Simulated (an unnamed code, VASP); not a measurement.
Mg3Mn in VASP and in the unnamed code

Contents of INCAR:

```
PREC = Accurate ; ENCUT = 520
EDIFF = 1E-7 ; ISMEAR = -1
SIGMA = 0.05 ; LREAL = F
LASPH = T ; NELM = 120
ALGO = Normal ; ISIF = 2
LWAVE = F ; LCHARG = F
ISPIN = 2 ; MAGMOM = 4 0 0 0
LORBIT = 11 ; LMAXMIX = 4
GGA = PE ; NBANDS = 22
```

KPOINTS

```
Automatic mesh
0
Gamma
  9 6 5
```

File POSCAR:

```
Mg3Mn
1.0
    3.1358732366      0.0000000000      0.0000000000
    0.0000000000      4.9649552373      0.0000000000
    0.0000000000      0.0000000000      5.3712169609
Mn Mg
1 3
Direct
    0.0000000000      0.0000000000      0.1677160000
    0.0000000000      0.5000000000      0.8422770000
    0.5000000000      0.5000000000      0.3238520000
    0.5000000000      0.0000000000      0.6661540000
```

input.yaml

```yaml
crystal:
  lattice:
    - [3.1358732366, 0.0, 0.0]
    - [0.0, 4.9649552373, 0.0]
    - [0.0, 0.0, 5.3712169609]
  atoms:
    - { symbol: Mn, position: [0.0, 0.0, 0.167716], spin: 4.0 }
    - { symbol: Mg, position: [0.0, 0.5, 0.842277] }
    - { symbol: Mg, position: [0.5, 0.5, 0.323852] }
    - { symbol: Mg, position: [0.5, 0.0, 0.666154] }
hamiltonian:
  xc: pbe
  pseudopotentials: { kind: paw }
magnetization:
  spin_polarized: true
kpoints:
  mp_grid: { grid: [9, 6, 5] }
scf:
  occupations: { method: fermi_dirac, width: 0.05 }
output:
  forces: true
  stress: true
  eigenvalues: true
```

Change from the starting cell: volume scaled by 1.04.

Alike in both runs: task single point; functional PBE; k mesh 9 × 6 × 5; occupations fermi-dirac, width 0.05 eV; collinear spin, ferromagnetic start.

|  | VASP | unnamed code |
| --- | --- | --- |
| version | VASP 6.6.1 | unnamed code |
| potentials or method | VASP PAW PBE potentials, release 64 (Mn_pv, Mg) | unnamed-code PAW |
| plane-wave cutoff (eV) | 520 | 420 |
| valence electrons in the cell | 19 | 45 |

|  | VASP | unnamed code | unnamed code less VASP |
| --- | --- | --- | --- |
| gap on the k mesh at the Fermi level (eV) | none | none | - |
| pressure (GPa) | -1.8 | -1.7 | +0.10 |
| largest component of the traceless stress (GPa) | 0.14 | 0.14 | +0.004 |
| rms of the force components (eV/Å) | 0.021 | 0.022 | +0.0008 |
| net moment per atom (μB) | 0.95 | 0.95 | +0.001 |
| size of the moment on the site where the two differ most (μB) | 3.78 | 3.90 | +0.124 |

Site moments also hang on the region over which each program counts them. Atom by atom the forces differ by 0.001 eV/Å (rms over components). A gap of «none» marks a metal or a gap that the smearing closes. The functional is the same, so the differences come from potentials, cutoffs and numerics. The two sets of potentials don't hold the same shells in valence.

Time and hardware:

|  | VASP | unnamed code |
| --- | --- | --- |
| wall time | not given | 21 s |
| run on | 1 core | 2 threads |
| processor | AMD EPYC 9R45 (Zen 5) | Intel Xeon at 2.5 GHz (Skylake/Cascade Lake) |
| launch command | `mpirun -np 1 vasp_std > vasp.out` | `dft run input.yaml --threads 2 --pin off --max-ram 5120MiB --backend cpu --events-out ev --progress --plain --runs-dir out` |

Each time is that of a single run on a shared host, so it is rough. A time includes anything else that the run computed. The unnamed code was a development build.
